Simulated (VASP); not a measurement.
# Shielding tensors and field gradients of GaPO4

Aim: NMR shielding tensors and field gradients of GaPO4. The cell has space group P3_121. The start is a cell from a database of measured crystal structures.

Program: VASP 6.6.1. Level of theory: LDA; plane waves and PAW (Ga_d, P, O), in the first sound run; inputs show where later runs differ. Results are calculated unless marked as measured.

**1. The structure**

Symmetry: P3_121, No. 152, trigonal system. The conventional cell has a = 4.899 Å, b = 4.899 Å, c = 11.034 Å, α = 90.00°, β = 90.00°, γ = 120.00°. Nearest to Ga lie 4 O at 1.81 to 1.82 Å. P has 4 O at 1.52 to 1.53 Å nearest. Nearest to O lie 1 P at 1.52 Å and 1 Ga at 1.82 Å. Nearest to O lie 1 P at 1.53 Å and 1 Ga at 1.81 Å. Farther neighbours and most contacts between anions are not listed.

**2. Ground state**

The next steps need an insulator, so the gap is checked first.

INCAR

```
SYSTEM = GaPO4
PREC = Accurate
ENCUT = 520
EDIFF = 1E-07
NELM = 100
ISMEAR = 0
SIGMA = 0.01
LREAL = .FALSE.
ALGO = Normal
GGA = CA
NBANDS = 81
LORBIT = 11
LWAVE = .FALSE.
LCHARG = .FALSE.
KPAR = 4
NCORE = 2
```

POSCAR

```
GaPO4
1.0
    4.8990000000      0.0000000000      0.0000000000
   -2.4495000000      4.2426584531      0.0000000000
    0.0000000000      0.0000000000     11.0340000000
Ga P O
3 3 12
Direct
    0.5435000000      0.5435000000      0.0000000000
    0.0000000000      0.4565000000      0.6666666667
    0.4565000000      0.0000000000      0.3333333333
    0.5442000000      0.5442000000      0.5000000000
    0.0000000000      0.4558000000      0.1666666667
    0.4558000000      0.0000000000      0.8333333333
    0.5913000000      0.8627000000      0.4610333333
    0.1373000000      0.7286000000      0.7943666667
    0.2714000000      0.4087000000      0.1277000000
    0.8627000000      0.5913000000      0.5389666667
    0.7286000000      0.1373000000      0.2056333333
    0.4087000000      0.2714000000      0.8723000000
    0.5931000000      0.9100000000      0.9405333333
    0.0900000000      0.6831000000      0.2738666667
    0.3169000000      0.4069000000      0.6072000000
    0.9100000000      0.5931000000      0.0594666667
    0.6831000000      0.0900000000      0.7261333333
    0.4069000000      0.3169000000      0.3928000000
```

KPOINTS

```
Automatic mesh
0
Gamma
5 5 2
0 0 0
```

Potentials, in the order of the species: Ga_d, P and O (PBE family, release 64).

Started as:

```
$ mpirun -np 8 vasp_std
```

The log of the run:

```text
[banner, memory and clock lines left out]
running    8 mpi-ranks, on    1 nodes
 distrk:  each k-point on    2 cores,    4 groups
 distr:  one band on    2 cores,    1 groups

 POSCAR found type information on POSCAR GaP O
 POSCAR found :  3 types and      18 ions
|                                                                             |
|               ----> ADVICE to this user running VASP <----                  |
|                                                                             |
|     You have a (more or less) 'large supercell' and for larger cells it     |
|     might be more efficient to use real-space projection operators.         |
|     Therefore, try LREAL= Auto in the INCAR file.                           |
|     Mind: For very accurate calculation, you might also keep the            |
|     reciprocal projection scheme (i.e. LREAL=.FALSE.).                      |
|                                                                             |

|                                                                             |
|               ----> ADVICE to this user running VASP <----                  |
|                                                                             |
|     You enforced a specific xc type in the INCAR file but a different       |
|     [... a line on the potential file left out ...]
|     I HOPE YOU KNOW WHAT YOU ARE DOING!                                     |
|                                                                             |

 LDA part: xc-table for (Slater(with rela. corr.)+CA(PZ))
 , standard interpolation
 POSCAR, INCAR and KPOINTS ok, starting setup
 FFT: planning ... GRIDC
 FFT: planning ... GRID_SOFT
 FFT: planning ... GRID
 WAVECAR not read
 entering main loop
       N       E                     dE             d eps       ncg     rms          rms(c)
DAV:   1     0.180134499929E+04    0.18013E+04   -0.56169E+04  2013   0.212E+03
DAV:   2     0.230550818577E+03   -0.15708E+04   -0.14320E+04  1844   0.694E+02
DAV:   3    -0.123495637586E+03   -0.35405E+03   -0.34494E+03  1896   0.240E+02
DAV:   4    -0.152068416632E+03   -0.28573E+02   -0.28307E+02  2176   0.766E+01
DAV:   5    -0.153048608693E+03   -0.98019E+00   -0.97738E+00  2272   0.131E+01    0.385E+01
DAV:   6    -0.136281148979E+03    0.16767E+02   -0.56349E+01  2840   0.645E+01    0.190E+01
DAV:   7    -0.136549618892E+03   -0.26847E+00   -0.81219E+00  1904   0.102E+01    0.611E+00
DAV:   8    -0.136404488685E+03    0.14513E+00   -0.80575E-01  2536   0.515E+00    0.194E+00
DAV:   9    -0.136375361108E+03    0.29128E-01   -0.12771E-01  2896   0.413E+00    0.404E-01
DAV:  10    -0.136375253064E+03    0.10804E-03   -0.18935E-02  2397   0.104E+00    0.230E-01
DAV:  11    -0.136375230686E+03    0.22378E-04   -0.25523E-03  2496   0.282E-01    0.961E-02
DAV:  12    -0.136375281754E+03   -0.51068E-04   -0.37228E-04  2042   0.976E-02    0.226E-02
DAV:  13    -0.136375276978E+03    0.47754E-05   -0.57168E-05  3000   0.849E-02    0.916E-03
DAV:  14    -0.136375277232E+03   -0.25341E-06   -0.11686E-05  1872   0.157E-02    0.424E-03
DAV:  15    -0.136375277308E+03   -0.76165E-07   -0.75444E-07  2272   0.513E-03
   1 F= -.13637528E+03 E0= -.13637528E+03  d E =-.638552E-21
```

Run time: 29 s. Hardware: 8 MPI ranks of AMD EPYC 9R45, shared host; peak memory 1.9 GiB.

Lines that name or quote the potential files are left out of all logs, and their timing lines are given in words.

Parts of OUTCAR (step 2):

```text
ion  position               nearest neighbor table
   1  0.544  0.544  0.000-  13 1.81  16 1.81  12 1.82   9 1.82
   2  0.000  0.456  0.667-  17 1.81  15 1.81   8 1.82  10 1.82
   3  0.456  0.000  0.333-  14 1.81  18 1.81  11 1.82   7 1.82
   4  0.544  0.544  0.500-   7 1.52  10 1.52  18 1.53  15 1.53
   5  0.000  0.456  0.167-  11 1.52   9 1.52  14 1.53  16 1.53
   6  0.456  0.000  0.833-   8 1.52  12 1.52  17 1.53  13 1.53
   7  0.591  0.863  0.461-   4 1.52   3 1.82
   8  0.137  0.729  0.794-   6 1.52   2 1.82
   9  0.271  0.409  0.128-   5 1.52   1 1.82
  10  0.863  0.591  0.539-   4 1.52   2 1.82
  11  0.729  0.137  0.206-   5 1.52   3 1.82
  12  0.409  0.271  0.872-   6 1.52   1 1.82
  13  0.593  0.910  0.941-   6 1.53   1 1.81
  14  0.090  0.683  0.274-   5 1.53   3 1.81
  15  0.317  0.407  0.607-   4 1.53   2 1.81
  16  0.910  0.593  0.059-   5 1.53   1 1.81
  17  0.683  0.090  0.726-   6 1.53   2 1.81
  18  0.407  0.317  0.393-   4 1.53   3 1.81

  LATTYP: Found a hexagonal cell.
 ALAT       =     4.8990000000
 C/A-ratio  =     2.2522963870

 Subroutine GETGRP returns: Found  6 space group operations
 (whereof  2 operations were pure point group operations)

The static configuration has the point symmetry C_2 .
 The point group associated with its full space group is D_3 .

 Found     10 irreducible k-points:

   k-points           NKPTS =     10   k-points in BZ     NKDIM =     10   number of bands    NBANDS=     81

   dimension x,y,z NGX =    36 NGY =   36 NGZ =   84
   dimension x,y,z NGXF=    72 NGYF=   72 NGZF=  168

   ENCUT  =  520.0 eV  38.22 Ry    6.18 a.u.   9.11  9.11 20.52*2*pi/ulx,y,z

   NELECT =     126.0000    total number of electrons

 k-points in reciprocal lattice and weights: Automatic mesh
   0.00000000  0.00000000  0.00000000       0.020
   0.20000000  0.00000000  0.00000000       0.120
   0.40000000  0.00000000  0.00000000       0.120
   0.20000000  0.20000000  0.00000000       0.120
   0.40000000  0.20000000  0.00000000       0.120
   0.00000000  0.00000000  0.50000000       0.020
   0.20000000  0.00000000  0.50000000       0.120
   0.40000000  0.00000000  0.50000000       0.120
   0.20000000  0.20000000  0.50000000       0.120
   0.40000000  0.20000000  0.50000000       0.120

 average (electrostatic) potential at core
       1 -66.8887       2 -66.8887       3 -66.8887       4 -87.6005       5 -87.6005
       6 -87.6005       7 -72.7785       8 -72.7785       9 -72.7785      10 -72.7785
      11 -72.7785      12 -72.7785      13 -72.6988      14 -72.6988      15 -72.6988
      16 -72.6988      17 -72.6988      18 -72.6988

 E-fermi :   0.5947

 k-point     1 :       0.0000    0.0000    0.0000
  band No.  band energies     occupation
    ...
     59       0.0676      2.00000
     60       0.0676      2.00000
     61       0.3611      2.00000
     62       0.4292      2.00000
     63       0.4292      2.00000
     64       5.1865      0.00000
     65       6.9010      0.00000
     66       6.9010      0.00000
     67       8.9843      0.00000
     68       8.9843      0.00000
    ...

 k-point     2 :       0.2000    0.0000    0.0000
  band No.  band energies     occupation
    ...
     59       0.0198      2.00000
     60       0.0835      2.00000
     61       0.3505      2.00000
     62       0.4153      2.00000
     63       0.4760      2.00000
     64       5.7558      0.00000
     65       6.9908      0.00000
     66       7.1442      0.00000
     67       8.8712      0.00000
     68       9.0911      0.00000
    ...

 k-point     3 :       0.4000    0.0000    0.0000
  band No.  band energies     occupation
    ...
     59       0.1547      2.00000
     60       0.1742      2.00000
     61       0.3574      2.00000
     62       0.4749      2.00000
     63       0.5159      2.00000
     64       6.7751      0.00000
     65       7.0703      0.00000
     66       7.4432      0.00000
     67       8.6842      0.00000
     68       9.1332      0.00000
    ...

  Total        0.9156476      0.9156476      0.2353529     -0.0000000      0.0000000      0.0000000
  in kB        6.3967659      6.3967659      1.6441886     -0.0000000      0.0000000      0.0000000
  external PRESSURE =       4.8125735 kB  Pullay stress =       0.0000000 kB

  energy-cutoff  :      520.00
  volume of cell :      229.34
      direct lattice vectors                 reciprocal lattice vectors
     4.899000000  0.000000000  0.000000000     0.204123290  0.117850637  0.000000000
    -2.449500000  4.242658453  0.000000000     0.000000000  0.235701273  0.000000000
     0.000000000  0.000000000 11.034000000     0.000000000  0.000000000  0.090628965

 POSITION                                       TOTAL-FORCE (eV/Angst)
 -----------------------------------------------------------------------------------
      1.33130      2.30588      0.00000         0.030422      0.052692      0.000000
     -1.11820      1.93677      7.35600         0.030422     -0.052692      0.000000
      2.23639      0.00000      3.67800        -0.060843     -0.000000      0.000000
      1.33302      2.30885      5.51700        -0.219479     -0.380148      0.000000
     -1.11648      1.93380      1.83900        -0.219479      0.380148      0.000000
      2.23296      0.00000      9.19500         0.438957     -0.000000      0.000000
      0.78360      3.66014      5.08704        -0.291299      0.599143     -0.240522
     -1.11207      3.09120      8.76504        -0.373223     -0.551844     -0.240522
      0.32848      1.73397      1.40904         0.664523     -0.047299     -0.240522
      2.77798      2.50868      5.94696         0.664523      0.047299      0.240522
      3.23310      0.58252      2.26896        -0.291299     -0.599143      0.240522
      1.33743      1.15146      9.62496        -0.373223      0.551844      0.240522
      0.67655      3.86082     10.37784         0.171258     -0.203069      0.361680
     -1.23234      2.89816      3.02184         0.090234      0.249849      0.361680
      0.55579      1.72634      6.69984        -0.261492     -0.046779      0.361680
      3.00529      2.51632      0.65616        -0.261492      0.046779     -0.361680
      3.12605      0.38184      8.01216         0.171258      0.203069     -0.361680
      1.21716      1.34450      4.33416         0.090234     -0.249849     -0.361680
 -----------------------------------------------------------------------------------
    total drift:                                0.000003      0.000005     -0.000001

  FREE ENERGIE OF THE ION-ELECTRON SYSTEM (eV)
  ---------------------------------------------------
  free  energy   TOTEN  =      -136.3752773081 eV

  energy  without entropy=     -136.3752773081  energy(sigma->0) =     -136.37527731

 total charge
# of ion       s       p       d       tot
------------------------------------------
    1        0.691   0.856  10.310  11.857
    2        0.691   0.856  10.310  11.857
    3        0.691   0.856  10.310  11.857
    4        0.906   1.541   0.000   2.447
    5        0.906   1.541   0.000   2.447
    6        0.906   1.541   0.000   2.447
    7        1.545   3.625   0.000   5.169
    8        1.545   3.625   0.000   5.169
    9        1.545   3.625   0.000   5.169
   10        1.545   3.625   0.000   5.169
   11        1.545   3.625   0.000   5.169
   12        1.545   3.625   0.000   5.169
   13        1.543   3.622   0.000   5.165
   14        1.543   3.622   0.000   5.165
   15        1.543   3.622   0.000   5.165
   16        1.543   3.622   0.000   5.165
   17        1.543   3.622   0.000   5.165
   18        1.543   3.622   0.000   5.165
--------------------------------------------------
tot         23.317  50.675  30.930 104.922

[... 3 further parts left out ...]
```

The gap is read on the k-mesh alone, so it is an upper bound where the band edges lie off the mesh. The PAW data sets were made with PBE, though LDA sets exist; this is a small mismatch.

Numbers from this step:

- free energy (TOTEN): -136.3753 eV
- Fermi energy: 0.5947 eV
- pressure: 0.4813 GPa
- gap on the k-mesh: 4.656 eV
- least direct gap on the k-mesh: 4.757 eV

The cell has a gap of 4.66 eV on this mesh. Spin-orbit coupling is left out, which can shift or reorder these edges. Forces of up to 0.71 eV/Å remain in these settings, with PBE data sets under LDA.

(Part 1 of 3 ends here.)

[Lines on the potential files, build, host, timing and source positions are cut from VASP's logs without a mark.]

[Logs are printed without paths, hosts, clocks, repeated set-up lines and the standing remarks that a program may print on its own settings, such as how far it seeks lower states.]

[Hosts, paths, dates, database ids (printed as entryN), source tags and the programs' standing remarks are cut or masked in the printed files.]
